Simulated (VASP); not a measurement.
# Ga2Cu (P4/mmm) in VASP: a series of runs, part 3 of 4

VASP 6.6.1.

## Step 4: Electric field gradients, PBEsol (15.90 Å³/atom)

This run uses another cell than the first one, of 15.90 Å³/atom.

Input file INCAR:

```
PREC = Accurate ; ENCUT = 520
EDIFF = 1E-8 ; ISMEAR = -1
SIGMA = 0.08 ; LREAL = F
LASPH = T ; NELM = 80
ALGO = Normal ; ISIF = 2
LWAVE = F ; LCHARG = F
GGA = PS ; LEFG = T
NBANDS = 26
```

Input file KPOINTS:

```
Automatic mesh
0
Gamma
  14 14 7
```

Input file POSCAR:

```
Ga2Cu
1.0
    2.8487422681      0.0000000000      0.0000000000
    0.0000000000      2.8487422681      0.0000000000
    0.0000000000      0.0000000000      5.8776700011
Ga Cu
2 1
Direct
    0.5000000000      0.5000000000      0.2950000000
    0.5000000000      0.5000000000      0.7050000000
    0.0000000000      0.0000000000      0.0000000000
```

Potentials or basis: VASP PAW PBE potentials, release 64 (Ga_d, Cu).

Run with:

```sh
cat potpaw_PBE.64/Ga_d/POTCAR potpaw_PBE.64/Cu/POTCAR > POTCAR
mpirun -np 1 vasp_std > vasp.out
```

OUTCAR:

```text
PREC = Accurate
   ENCUT = 520
   EDIFF = 1E-8
   ISMEAR = -1
   LREAL = F
   LASPH = T
   NELM = 80
   ISIF = 2
   GGA = PS

 ion  position               nearest neighbor table
   1  0.500  0.500  0.295-   2 2.41   3 2.66   3 2.66   3 2.66   3 2.66
   2  0.500  0.500  0.705-   1 2.41   3 2.66   3 2.66   3 2.66   3 2.66
   3  0.000  0.000  0.000-   1 2.66   2 2.66   1 2.66   2 2.66   1 2.66   2 2.66   1 2.66   2 2.66

  LATTYP: Found a simple tetragonal cell.
 ALAT       =     2.8487422681
 C/A-ratio  =     2.0632508834

  Lattice vectors:

 A1 = (   2.8487422681,   0.0000000000,   0.0000000000)
 A2 = (   0.0000000000,   2.8487422681,   0.0000000000)
 A3 = (   0.0000000000,   0.0000000000,   5.8776700011)

Analysis of symmetry for initial positions (statically):
=====================================================================
 Subroutine PRICEL returns:
 Original cell was already a primitive cell.

 Routine SETGRP: Setting up the symmetry group for a
 simple tetragonal supercell.

 Subroutine GETGRP returns: Found 16 space group operations
 (whereof 16 operations were pure point group operations)
 out of a pool of 16 trial point group operations.

The static configuration has the point symmetry D_4h.

Analysis of symmetry for dynamics (positions and initial velocities):
=====================================================================
 Subroutine PRICEL returns:
 Original cell was already a primitive cell.

 Routine SETGRP: Setting up the symmetry group for a
 simple tetragonal supercell.

 Subroutine GETGRP returns: Found 16 space group operations
 (whereof 16 operations were pure point group operations)
 out of a pool of 16 trial point group operations.

The dynamic configuration has the point symmetry D_4h.

 Subroutine INISYM returns: Found 16 space group operations
 (whereof 16 operations are pure point group operations),
 and found     1 'primitive' translations

----------------------------------------------------------------------------------------

                                     Primitive cell

  volume of cell :      47.6992

  direct lattice vectors                    reciprocal lattice vectors
     2.848742268  0.000000000  0.000000000     0.351032107  0.000000000  0.000000000
     0.000000000  2.848742268  0.000000000     0.000000000  0.351032107  0.000000000
     0.000000000  0.000000000  5.877670001     0.000000000  0.000000000  0.170135445

  length of vectors
     2.848742268  2.848742268  5.877670001     0.351032107  0.351032107  0.170135445

  position of ions in fractional coordinates (direct lattice)
     0.500000000  0.500000000  0.295000000
     0.500000000  0.500000000  0.705000000
     0.000000000  0.000000000  0.000000000

  ion indices of the primitive-cell ions
   primitive index   ion index
                 1           1
                 2           2
                 3           3

----------------------------------------------------------------------------------------

 KPOINTS: Automatic mesh

Automatic generation of k-mesh.
[... 71 lines left out ...]
   NFREE  =      0    steps in history (QN), initial steepest desc. (CG)
   ISIF   =      2    stress and relaxation
   ISYM   =      2    0-nonsym 1-usesym 2-fastsym
   POTIM  = 0.5000    time-step for ionic-motion
   TEBEG  =    0.0;   TEEND  =   0.0 temperature during run
   PSTRESS=    0.0 pullay stress
   NELECT =      37.0000    total number of electrons
   NUPDOWN=      -1.0000    fix difference up-down
   EMIN   =  10.00;   EMAX   =-10.00  energy-range for DOS
   EFERMI =   0.00;   METHOD = LEGACY
   ISMEAR =    -1;   SIGMA  =   0.08  broadening in eV -4-tet -1-fermi 0-gaus
   EFERMI_NEDOS =   21; number of points for ismear=-14 and -15
   IALGO  =     38    algorithm
   IMIX   =      4    mixing-type and parameters
     AMIX     =   0.40;   BMIX     =  1.00
     AMIX_MAG =   1.60;   BMIX_MAG =  1.00
  volume/ion in A,a.u.               =      15.90       107.30
  Fermi-wavevector in a.u.,A,eV,Ry     =   1.504198  2.842521 30.784685  2.262611
  Thomas-Fermi vector in A             =   2.615209
   LORBIT       =      0    0 simple, 1 ext, 2 COOP (PROOUT), +10 PAW based schemes
   GGA     = PS    functional components
   LHFCALC =     F    Hartree Fock is set to
   AEXX    =    0.0000 exact exchange contribution
   IVDW    =     0    specifies the selected vdW correction
   LEPSILON=     F    determine dielectric tensor
   LRPA    =     F    only Hartree local field effects (RPA)
 non-spin polarized calculation
  energy-cutoff  :      520.00
  volume of cell :       47.70
 maximum number of plane-waves:      1312
 NGX is ok and might be reduce to    24
   NGX = 11   NGY = 11   NGZ = 21

 number of electron      37.0000014 magnetization

 Free energy of the ion-electron system (eV)
  ---------------------------------------------------
  ext. energy  EPLUGINS =         0.00000000
  ---------------------------------------------------
  free energy    TOTEN  =       -11.22100471 eV

  energy without entropy =      -11.20235070  energy(sigma->0) =      -11.21167771

 E-fermi :   6.2459     XC(G=0): -11.7349

 val. band max:        6.2265688349   @ k =   0.4286   0.0714   0.1429
 cond. band min:       6.2576165727   @ k =   0.3571   0.2143   0.4286
 fundamental gap:      0.0310477377
 Fermi energy:         6.2458571233

 k-point     1 :       0.0000    0.0000    0.0000
  band No.  band energies     occupation
      1      -8.9566      2.00000
      2      -8.8762      2.00000
      3      -8.8221      2.00000
      4      -8.6361      2.00000
      5      -8.6361      2.00000
      6      -8.5218      2.00000
[... 685 lines left out ...]
     25      15.7797      0.00000
     26      16.1901      0.00000

 [... further k-points ...]
[... 5 lines left out ...]
  --------------------------------------------------------------------------------------
  -------------------------------------------------------------------------------------
  Total       -1.7584598     -1.7584598     -0.8336278      0.0000000     -0.0000000     -0.0000000
  in kB      -59.0651775    -59.0651775    -28.0008508      0.0000000     -0.0000000     -0.0000000
  external PRESSURE =     -48.7104020 kB  Pullay stress =       0.0000000 kB

 VOLUME and BASIS-vectors are now :
 -----------------------------------------------------------------------------
  energy-cutoff  :      520.00
  volume of cell :       47.70
      direct lattice vectors                 reciprocal lattice vectors
     2.848742268  0.000000000  0.000000000     0.351032107  0.000000000  0.000000000
     0.000000000  2.848742268  0.000000000     0.000000000  0.351032107  0.000000000
     0.000000000  0.000000000  5.877670001     0.000000000  0.000000000  0.170135445

 POSITION                                       TOTAL-FORCE (eV/Angst)
 -----------------------------------------------------------------------------------
      1.42437      1.42437      1.73391        -0.000000     -0.000000     -1.003824
      1.42437      1.42437      4.14376         0.000000     -0.000000      1.003824
      0.00000      0.00000      0.00000        -0.000000      0.000000      0.000000
 -----------------------------------------------------------------------------------
    total drift:                                0.000000     -0.000000      0.000000

  FREE ENERGIE OF THE ION-ELECTRON SYSTEM (eV)
  ---------------------------------------------------
  free  energy   TOTEN  =       -11.2210047102 eV

  energy  without entropy=      -11.2023507000  energy(sigma->0) =      -11.21167771

 Electric field gradients (V/A^2)
---------------------------------------------------------------------
 ion       V_xx      V_yy      V_zz      V_xy      V_xz      V_yz
---------------------------------------------------------------------
   1      27.590    27.590   -55.180     0.000     0.000    -0.000
   2      27.590    27.590   -55.180     0.000     0.000     0.000
   3      -1.362    -1.362     2.724     0.000    -0.000    -0.000
---------------------------------------------------------------------

 Electric field gradients after diagonalization (V/A^2)
 (convention: |V_zz| > |V_xx| > |V_yy|)
----------------------------------------------------------------------
 ion       V_xx      V_yy      V_zz     asymmetry (V_yy - V_xx)/ V_zz
----------------------------------------------------------------------
   1      27.590    27.590   -55.180       0.000
   2      27.590    27.590   -55.180       0.000
   3      -1.362    -1.362     2.724       0.000
----------------------------------------------------------------------

           NMR quadrupolar parameters

 Cq : quadrupolar parameter    Cq=e*Q*V_zz/h
 eta: asymmetry parameters     (V_yy - V_xx)/ V_zz
 Q  : nuclear electric quadrupole moment in mb (millibarn)
----------------------------------------------------------------------
 ion       Cq(MHz)       eta       Q (mb)
----------------------------------------------------------------------
   1      -0.133       0.000       1.000
   2      -0.133       0.000       1.000
   3       0.007       0.000       1.000
----------------------------------------------------------------------
```

OSZICAR:

```text
N       E                     dE             d eps       ncg     rms          rms(c)
DAV:   1     0.235154264134E+03    0.23515E+03   -0.17642E+04  8056   0.266E+03
DAV:   2     0.114972244824E+02   -0.22366E+03   -0.21567E+03  7570   0.450E+02
DAV:   3    -0.126365068555E+02   -0.24134E+02   -0.23733E+02  8736   0.137E+02
DAV:   4    -0.131307837356E+02   -0.49428E+00   -0.49217E+00  9076   0.213E+01
DAV:   5    -0.131443045983E+02   -0.13521E-01   -0.13517E-01  9978   0.364E+00    0.128E+01
DAV:   6    -0.151145916259E+02   -0.19703E+01   -0.37439E+01  9548   0.117E+02    0.112E+01
DAV:   7    -0.113760075211E+02    0.37386E+01   -0.95418E+00 10330   0.618E+01    0.278E+00
DAV:   8    -0.113081798134E+02    0.67828E-01   -0.22464E+00 10812   0.263E+01    0.253E+00
DAV:   9    -0.112198557054E+02    0.88324E-01   -0.49019E-01 10014   0.122E+01    0.165E-01
DAV:  10    -0.112210974721E+02   -0.12418E-02   -0.21013E-02 10078   0.165E+00    0.834E-02
DAV:  11    -0.112210037341E+02    0.93738E-04   -0.69962E-04 11286   0.389E-01    0.204E-02
DAV:  12    -0.112210045866E+02   -0.85249E-06   -0.43697E-05 10654   0.717E-02    0.407E-03
DAV:  13    -0.112210048657E+02   -0.27916E-06   -0.26787E-06  9130   0.165E-02    0.143E-03
DAV:  14    -0.112210047802E+02    0.85553E-07   -0.30862E-07 10516   0.748E-03    0.121E-03
DAV:  15    -0.112210047394E+02    0.40814E-07   -0.11198E-07  8704   0.624E-03    0.242E-04
DAV:  16    -0.112210047169E+02    0.22515E-07   -0.94922E-09  5050   0.777E-04    0.254E-04
DAV:  17    -0.112210047102E+02    0.66802E-08   -0.71616E-09  4274   0.176E-03
   1 F= -.11221005E+02 E0= -.11211678E+02  d E =-.186540E-01
```

Wall time 5 min (1 thread of Intel Xeon 8259CL, shared host); peak memory 0.3 GiB.

What came out:

```yaml
Free_energy: -11.2210 eV
Pressure: -4.9 GPa
Largest_force: 1.004 eV/Å
Band_gap_on_the_k_mesh: zero (an odd number of electrons rules out a gap without spin polarisation)
Largest_electric_field_gradient_by_atom: Ga -55.2; Cu +2.7 V/Å²
```

Forces in eV/Å, atoms in the order of the input:
```
Ga   0.000  0.000 -1.004
Ga   0.000  0.000  1.004
Cu   0.000  0.000  0.000
```

Stress tensor (GPa, compression positive):
```
-5.91  0.00  0.00
 0.00 -5.91  0.00
 0.00  0.00 -2.80
```

Levels at points of the mesh, in eV from the Fermi level:
| k point | band 15 | band 16 | band 17 | band 18 | band 19 | band 20 | band 21 | band 22 |
| --- | --- | --- | --- | --- | --- | --- | --- | --- |
| (0.00, 0.00, 0.00) | -3.20 | -3.16 | -3.16 | -2.83 | 6.23 | 6.51 | 6.51 | 8.74 |
| (0.50, 0.00, 0.00) | -3.23 | -3.06 | -2.32 | -2.29 | -2.06 | -0.86 | 1.81 | 10.21 |
| (0.50, 0.50, 0.00) | -2.50 | -2.11 | -1.99 | -1.99 | 1.22 | 2.36 | 2.54 | 2.54 |

Electric field gradients, principal values (V/Å²):
```
atom   least  middle  greatest (by size)
1 Ga  27.590  27.590             -55.180
2 Ga  27.590  27.590             -55.180
3 Cu  -1.362  -1.362               2.724
```

Caveat: the cell stands under tension; without QUAD_EFG the Cq values of the log hold for a quadrupole moment of 1 mb, not for the nuclei; the PAW data sets were made with another functional, which shifts forces and pressure a little.

(Continued in part 4 of 4.)

The gap in the log of VASP goes by the Fermi energy; the results here count the filled bands.